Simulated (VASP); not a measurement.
Set up this calculation in VASP 6.6.1, as the native input.

- Task: single point
- Functional: PBE
- Potentials or basis: VASP PAW PBE potentials, release 64 (In_d, Si, O_s)
- Cutoff: 900 eV
- k mesh: 7 × 7 × 7
- Occupations: gaussian, width 0.05 eV
- Spin: no spin polarisation
- Further INCAR settings: ADDGRID = False; ALGO = Normal; EDIFF = 1e-08; NBANDS = 49

The structure of In2Si2O7 lies in POSCAR:

```
In2Si2O7
1.0
    3.3130000000     -4.3020000000      0.0000000000
    3.3130000000      4.3020000000      0.0000000000
   -1.0540412082      0.0000000000      4.5874661995
In Si O
2 2 7
Direct
    0.3077100000      0.6922900000      0.0000000000
    0.6922900000      0.3077100000      0.0000000000
    0.7797000000      0.7797000000      0.5899000000
    0.2203000000      0.2203000000      0.4101000000
    0.3912000000      0.0784000000      0.2183000000
    0.9216000000      0.6088000000      0.7817000000
    0.6088000000      0.9216000000      0.7817000000
    0.0784000000      0.3912000000      0.2183000000
    0.6098000000      0.6098000000      0.2823000000
    0.3902000000      0.3902000000      0.7177000000
    0.0000000000      0.0000000000      0.5000000000
```

One way to write it, as run:

INCAR

```
SYSTEM = In2Si2O7
PREC = Accurate ; ENCUT = 900
EDIFF = 1E-8 ; ISMEAR = 0
SIGMA = 0.05 ; LREAL = .FALSE.
LASPH = .TRUE. ; NELM = 100
ALGO = Normal ; ISIF = 2
LWAVE = .FALSE. ; LCHARG = .FALSE.
GGA = PE ; NBANDS = 49
ADDGRID = .FALSE.
```

KPOINTS

```
regular mesh
0
G
  7 7 7
  0 0 0
```

Potentials or basis: VASP PAW PBE potentials, release 64 (In_d, Si, O_s).

The run is started by

```console
$ cat potpaw_PBE.64/In_d/POTCAR potpaw_PBE.64/Si/POTCAR potpaw_PBE.64/O_s/POTCAR > POTCAR
$ mpirun -np 1 vasp_std > vasp.out
```

Results of the run:

* Pressure: 8.5 GPa
* Largest force: 0.263 eV/Å
* Band gap on the k mesh: 3.12 eV, direct

Caveat: spin-orbit coupling is left out, which moves the levels of the heavy elements; an odd mesh through Γ misses points on the zone boundary, where band edges often lie.

It took 22 min on 1 thread of Intel(R) Xeon(R) 6975P-C (Granite Rapids) (shared host), peak memory 1.2 GiB.
